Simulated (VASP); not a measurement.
# CsK2TlF6 (Fm-3m) in VASP: single point with r2SCAN

Aim: the single point of CsK2TlF6 with r2SCAN.

All numbers are computed with VASP 6.6.1; they aren't measurements. Logs are shortened: lines on timing, memory, paths and dates and some standing lists are left out, and cuts for length are marked.

**1. The cell of the first run**

The structure is cubic, space group Fm-3m (No. 225). Conventional cell: a = 9.922 Å, b = 9.922 Å, c = 9.922 Å, α = 90.00°, β = 90.00°, γ = 90.00°. K (site symmetry -43m) has 12 F at 3.52 Å and 4 Cs at 4.30 Å and 4 Tl at 4.30 Å within 4.6 Å. Within 3.6 Å of Cs (site symmetry m-3m) lie 6 F at 2.77 Å. Within 2.9 Å of Tl (site symmetry m-3m) lie 6 F at 2.19 Å. F (site symmetry 4mm) has 1 Tl at 2.19 Å and 1 Cs at 2.77 Å within 2.9 Å.

**2. Single point, r2SCAN**

The input, POSCAR:

```
CsK2TlF6
1.0
    0.0000000000      4.9612330000      4.9612330000
    4.9612330000      0.0000000000      4.9612330000
    4.9612330000      4.9612330000      0.0000000000
K Cs Tl F
2 1 1 6
Direct
    0.7500000000      0.7500000000      0.7500000000
    0.2500000000      0.2500000000      0.2500000000
    0.5000000000      0.5000000000      0.5000000000
    0.0000000000      0.0000000000      0.0000000000
    0.7789290000      0.2210710000      0.2210710000
    0.2210710000      0.2210710000      0.7789290000
    0.2210710000      0.7789290000      0.7789290000
    0.2210710000      0.7789290000      0.2210710000
    0.7789290000      0.2210710000      0.7789290000
    0.7789290000      0.7789290000      0.2210710000
```

The input, INCAR.step1:

```
SYSTEM = CsK2TlF6
PREC     = Accurate       ! precision mode
ENCUT    = 520            ! plane-wave cutoff, eV
ISMEAR   = 0              ! smearing method
SIGMA    = 0.01           ! smearing width, eV
LREAL    = .False.        ! projectors in reciprocal space
LASPH    = .True.         ! aspherical terms in the spheres
NELM     = 80             ! most SCF steps
NBANDS   = 52             ! bands
GGA      = PE             ! functional
ALGO     = Normal         ! electronic algorithm
EDIFF    = 1E-4           ! SCF threshold, eV
LWAVE    = .True.         ! write WAVECAR
LCHARG   = .False.        ! write CHGCAR
```

The input, INCAR.step2:

```
SYSTEM = CsK2TlF6
PREC     = Accurate       ! precision mode
ENCUT    = 520            ! plane-wave cutoff, eV
EDIFF    = 1E-7           ! SCF threshold, eV
ISMEAR   = 0              ! smearing method
SIGMA    = 0.01           ! smearing width, eV
LREAL    = .False.        ! projectors in reciprocal space
LASPH    = .True.         ! aspherical terms in the spheres
NELM     = 80             ! most SCF steps
ALGO     = Normal         ! electronic algorithm
ISIF     = 2              ! what is computed and relaxed
LWAVE    = .False.        ! write WAVECAR
LCHARG   = .False.        ! write CHGCAR
METAGGA  = R2SCAN         ! meta-GGA
LMIXTAU  = .True.       
NBANDS   = 52             ! bands
ISTART   = 1
```

The input, KPOINTS:

```
Automatic mesh
0
Gamma
  3 3 3
  0 0 0
```

Potentials or basis: VASP PAW PBE potentials, release 64 (K_sv, Cs_sv, Tl_d, F).

Command:

```sh
$ cat potpaw_PBE.64/K_sv/POTCAR potpaw_PBE.64/Cs_sv/POTCAR potpaw_PBE.64/Tl_d/POTCAR potpaw_PBE.64/F/POTCAR > POTCAR
$ cp INCAR.step1 INCAR
$ mpirun -np 1 vasp_std > vasp.out
$ cp INCAR.step2 INCAR
$ mpirun -np 1 vasp_std > vasp.out
```

OUTCAR:

```text
SYSTEM = CsK2TlF6
   PREC = Accurate
   ENCUT = 520
   EDIFF = 1E-7
   ISMEAR = 0
   LREAL = .False.
   LASPH = .True.
   NELM = 80
   ISIF = 2
   METAGGA = R2SCAN
   ISTART = 1

 ion  position               nearest neighbor table
   1  0.750  0.750  0.750-
   2  0.250  0.250  0.250-
   3  0.500  0.500  0.500-
   4  0.000  0.000  0.000-   5 2.19   6 2.19   7 2.19   8 2.19   9 2.19  10 2.19
   5  0.779  0.221  0.221-   4 2.19
   6  0.221  0.221  0.779-   4 2.19
   7  0.221  0.779  0.779-   4 2.19
   8  0.221  0.779  0.221-   4 2.19
   9  0.779  0.221  0.779-   4 2.19
  10  0.779  0.779  0.221-   4 2.19

  LATTYP: Found a face centered cubic cell.
 ALAT       =     9.9224660000

  Lattice vectors:

 A1 = (   0.0000000000,   4.9612330000,   4.9612330000)
 A2 = (   4.9612330000,   0.0000000000,   4.9612330000)
 A3 = (   4.9612330000,   4.9612330000,   0.0000000000)

Analysis of symmetry for initial positions (statically):
=====================================================================
 Subroutine PRICEL returns:
 Original cell was already a primitive cell.

 Routine SETGRP: Setting up the symmetry group for a
 face centered cubic supercell.

 Subroutine GETGRP returns: Found 48 space group operations
 (whereof 48 operations were pure point group operations)
 out of a pool of 48 trial point group operations.

The static configuration has the point symmetry O_h .

Analysis of symmetry for dynamics (positions and initial velocities):
=====================================================================
 Subroutine PRICEL returns:
 Original cell was already a primitive cell.

 Routine SETGRP: Setting up the symmetry group for a
 face centered cubic supercell.

 Subroutine GETGRP returns: Found 48 space group operations
 (whereof 48 operations were pure point group operations)
 out of a pool of 48 trial point group operations.

The dynamic configuration has the point symmetry O_h .

 Subroutine INISYM returns: Found 48 space group operations
 (whereof 48 operations are pure point group operations),
 and found     1 'primitive' translations

----------------------------------------------------------------------------------------

                                     Primitive cell

  volume of cell :     244.2299

  direct lattice vectors                    reciprocal lattice vectors
     0.000000000  4.961233000  4.961233000    -0.100781398  0.100781398  0.100781398
     4.961233000  0.000000000  4.961233000     0.100781398 -0.100781398  0.100781398
     4.961233000  4.961233000  0.000000000     0.100781398  0.100781398 -0.100781398

  length of vectors
     7.016242995  7.016242995  7.016242995     0.174558503  0.174558503  0.174558503

  position of ions in fractional coordinates (direct lattice)
     0.750000000  0.750000000  0.750000000
     0.250000000  0.250000000  0.250000000
     0.500000000  0.500000000  0.500000000
     0.000000000  0.000000000  0.000000000
     0.778929000  0.221071000  0.221071000
     0.221071000  0.221071000  0.778929000
     0.221071000  0.778929000  0.778929000
     0.221071000  0.778929000  0.221071000
     0.778929000  0.221071000  0.778929000
     0.778929000  0.778929000  0.221071000

  ion indices of the primitive-cell ions
   primitive index   ion index
                 1           1
                 2           2
                 3           3
                 4           4
                 5           5
                 6           6
                 7           7
                 8           8
                 9           9
                10          10

----------------------------------------------------------------------------------------

 KPOINTS: Automatic mesh

Automatic generation of k-mesh.
 Grid dimensions read from file:
 generate k-points for:    3    3    3

 Generating k-lattice:

  Cartesian coordinates                     Fractional coordinates (reciprocal lattice)
    -0.033593799  0.033593799  0.033593799     0.333333333  0.000000000  0.000000000
     0.033593799 -0.033593799  0.033593799     0.000000000  0.333333333  0.000000000
     0.033593799  0.033593799 -0.033593799     0.000000000  0.000000000  0.333333333

  Length of vectors
     0.058186168  0.058186168  0.058186168

  Shift w.r.t. Gamma in fractional coordinates (k-lattice)
     0.000000000  0.000000000  0.000000000

 Subroutine IBZKPT returns following result:
 ===========================================

 Found      4 irreducible k-points:

 Following reciprocal coordinates:
            Coordinates               Weight
  0.000000  0.000000  0.000000      1.000000
  0.333333  0.000000  0.000000      8.000000
  0.333333  0.333333  0.000000      6.000000
 -0.333333  0.333333  0.000000     12.000000
   k-points           NKPTS =      4   k-points in BZ     NKDIM =      4   number of bands    NBANDS=     52
   number of dos      NEDOS =    301   number of ions     NIONS =     10
   total plane-waves  NPLWV = 157464
   dimension x,y,z NGX =    54 NGY =   54 NGZ =   54
   dimension x,y,z NGXF=   108 NGYF=  108 NGZF=  108
   ions per type =               2   1   1   6
   NGX,Y,Z   is equivalent  to a cutoff of  12.79, 12.79, 12.79 a.u.
   NGXF,Y,Z  is equivalent  to a cutoff of  25.59, 25.59, 25.59 a.u.
 SYSTEM =  CsK2TlF6
   PREC   = accura    normal or accurate (medium, high low for compatibility)
   ISTART =      1    job   : 0-new  1-cont  2-samecut
   ICHARG =      0    charge: 1-file 2-atom 10-const
   ISPIN  =      1    spin polarized calculation?
   LNONCOLLINEAR =      F non collinear calculations
   LSORBIT =      F    spin-orbit coupling
   LASPH  =      T    aspherical Exc in radial PAW
   ENCUT  =  520.0 eV  38.22 Ry    6.18 a.u.  13.05 13.05 13.05*2*pi/ulx,y,z
   NELM   =     80;   NELMIN=  2; NELMDL=  0     # of ELM steps
   EDIFF  = 0.1E-06   stopping-criterion for ELM
   LREAL  =      F    real-space projection
   EDIFFG = 0.1E-05   stopping-criterion for IOM
   NSW    =      0    number of steps for IOM
   IBRION =     -1    ionic relax: 0-MD 1-quasi-New 2-CG
   NFREE  =      0    steps in history (QN), initial steepest desc. (CG)
   ISIF   =      2    stress and relaxation
   ISYM   =      2    0-nonsym 1-usesym 2-fastsym
   POTIM  = 0.5000    time-step for ionic-motion
   TEBEG  =    0.0;   TEEND  =   0.0 temperature during run
   PSTRESS=    0.0 pullay stress
   NELECT =      82.0000    total number of electrons
   NUPDOWN=      -1.0000    fix difference up-down
   EMIN   =  10.00;   EMAX   =-10.00  energy-range for DOS
   EFERMI =   0.00;   METHOD = LEGACY
   ISMEAR =     0;   SIGMA  =   0.01  broadening in eV -4-tet -1-fermi 0-gaus
   EFERMI_NEDOS =   21; number of points for ismear=-14 and -15
   IALGO  =     38    algorithm
   IMIX   =      4    mixing-type and parameters
     AMIX     =   0.40;   BMIX     =  1.00
     AMIX_MAG =   1.60;   BMIX_MAG =  1.00
  volume/ion in A,a.u.               =      24.42       164.81
  Fermi-wavevector in a.u.,A,eV,Ry     =   1.137836  2.150199 17.615078  1.294672
  Thomas-Fermi vector in A             =   2.274541
   LORBIT       =      0    0 simple, 1 ext, 2 COOP (PROOUT), +10 PAW based schemes
   METAGGA = R2SCAN    functional components
   LHFCALC =     F    Hartree Fock is set to
   AEXX    =    0.0000 exact exchange contribution
   IVDW    =     0    specifies the selected vdW correction
   LEPSILON=     F    determine dielectric tensor
   LRPA    =     F    only Hartree local field effects (RPA)
 non-spin polarized calculation
 Gauss-broadening in eV      SIGMA  =   0.01
  energy-cutoff  :      520.00
  volume of cell :      244.23
 maximum number of plane-waves:      6615
 NGX is ok and might be reduce to    54
   NGX = 27   NGY = 27   NGZ = 27

 number of electron      81.9999985 magnetization

 Free energy of the ion-electron system (eV)
  ---------------------------------------------------
  ext. energy  EPLUGINS =         0.00000000
  ---------------------------------------------------
  free energy    TOTEN  =      -133.65883984 eV

  energy without entropy =     -133.65883984  energy(sigma->0) =     -133.65883984

 E-fermi :  -2.6841     XC(G=0):  -7.8460

 val. band max:       -2.8014281885   @ k =  -0.3333   0.3333   0.0000
 cond. band min:       1.2781825978   @ k =   0.0000   0.0000   0.0000
 fundamental gap:      4.0796107864
 Fermi energy:        -2.6840756249

 k-point     1 :       0.0000    0.0000    0.0000
  band No.  band energies     occupation
      1     -32.0142      2.00000
      2     -32.0126      2.00000
      3     -23.9469      2.00000
      4     -23.7200      2.00000
      5     -23.7200      2.00000
      6     -23.6964      2.00000
[... 44 lines left out ...]
     51       6.2923      0.00000
     52       6.7232      0.00000

 k-point     2 :       0.3333    0.0000    0.0000
  band No.  band energies     occupation
      1     -32.0138      2.00000
      2     -32.0130      2.00000
      3     -23.9122      2.00000
      4     -23.7362      2.00000
      5     -23.7265      2.00000
      6     -23.7265      2.00000
[... 44 lines left out ...]
     51       6.5070      0.00000
     52       7.6270      0.00000

 k-point     3 :       0.3333    0.3333    0.0000
  band No.  band energies     occupation
      1     -32.0138      2.00000
      2     -32.0130      2.00000
      3     -23.9091      2.00000
      4     -23.7585      2.00000
      5     -23.7196      2.00000
      6     -23.6992      2.00000
[... 44 lines left out ...]
     51       6.6099      0.00000
     52       7.6613      0.00000

 k-point     4 :      -0.3333    0.3333    0.0000
  band No.  band energies     occupation
      1     -32.0134      2.00000
      2     -32.0134      2.00000
      3     -23.8927      2.00000
      4     -23.7722      2.00000
      5     -23.7266      2.00000
      6     -23.7045      2.00000
[... 44 lines left out ...]
     51       7.0736      0.00000
     52       7.1806      0.00000

------------------------ aborting loop because EDIFF is reached ----------------------------------------

  FORCE on cell =-STRESS in cart. coord.  units (eV):
  Direction    XX          YY          ZZ          XY          YZ          ZX
  --------------------------------------------------------------------------------------
  -------------------------------------------------------------------------------------
  Total       -2.3709016     -2.3709016     -2.3709016      0.0000000      0.0000000      0.0000000
  in kB      -15.5533965    -15.5533965    -15.5533965      0.0000000      0.0000000      0.0000000
  external PRESSURE =     -15.5533965 kB  Pullay stress =       0.0000000 kB

 VOLUME and BASIS-vectors are now :
 -----------------------------------------------------------------------------
  energy-cutoff  :      520.00
  volume of cell :      244.23
      direct lattice vectors                 reciprocal lattice vectors
     0.000000000  4.961233000  4.961233000    -0.100781398  0.100781398  0.100781398
     4.961233000  0.000000000  4.961233000     0.100781398 -0.100781398  0.100781398
     4.961233000  4.961233000  0.000000000     0.100781398  0.100781398 -0.100781398

 POSITION                                       TOTAL-FORCE (eV/Angst)
 -----------------------------------------------------------------------------------
      7.44185      7.44185      7.44185        -0.000000     -0.000000      0.000000
      2.48062      2.48062      2.48062         0.000000     -0.000000      0.000000
      4.96123      4.96123      4.96123        -0.000000     -0.000000      0.000000
      0.00000      0.00000      0.00000        -0.000000     -0.000000      0.000000
      2.19357      4.96123      4.96123        -0.296221     -0.000000      0.000000
      4.96123      4.96123      2.19357        -0.000000     -0.000000     -0.296221
      7.72890      4.96123      4.96123         0.296221     -0.000000      0.000000
      4.96123      2.19357      4.96123        -0.000000     -0.296221      0.000000
      4.96123      7.72890      4.96123        -0.000000      0.296221      0.000000
      4.96123      4.96123      7.72890        -0.000000     -0.000000      0.296221
 -----------------------------------------------------------------------------------
    total drift:                                0.000000      0.000000      0.000000

  FREE ENERGIE OF THE ION-ELECTRON SYSTEM (eV)
  ---------------------------------------------------
  free  energy   TOTEN  =      -133.6588398437 eV

  energy  without entropy=     -133.6588398437  energy(sigma->0) =     -133.65883984
```

Run time: 8.7 min. Hardware: 1 thread of Intel Xeon 8259CL, shared host; peak memory 0.47 GiB.

Results:

```yaml
Free_energy: -133.6588 eV
Pressure: -1.6 GPa
Largest_force: 0.296 eV/Å
Band_gap_on_the_k_mesh: 4.08 eV (least direct gap 4.58 eV)
```

Forces on the atoms (eV/Å):
```
K    0.000  0.000  0.000
K    0.000  0.000  0.000
Cs   0.000  0.000  0.000
Tl   0.000  0.000  0.000
F   -0.296  0.000  0.000
F    0.000  0.000 -0.296
F    0.296  0.000  0.000
F    0.000 -0.296  0.000
F    0.000  0.296  0.000
F    0.000  0.000  0.296
```

Levels at points of the mesh, in eV from the valence-band top:
```
           k point  band 39  band 40  band 41  band 42  band 43  band 44
(0.00, 0.00, 0.00)    -0.69    -0.50    -0.50     4.08     6.92     8.70
```

Caveat: the PAW data sets were made with another functional, which shifts forces and pressure a little; spin-orbit coupling is left out, which moves the levels of the heavy elements; an odd mesh through Γ misses points on the zone boundary, where band edges can lie.
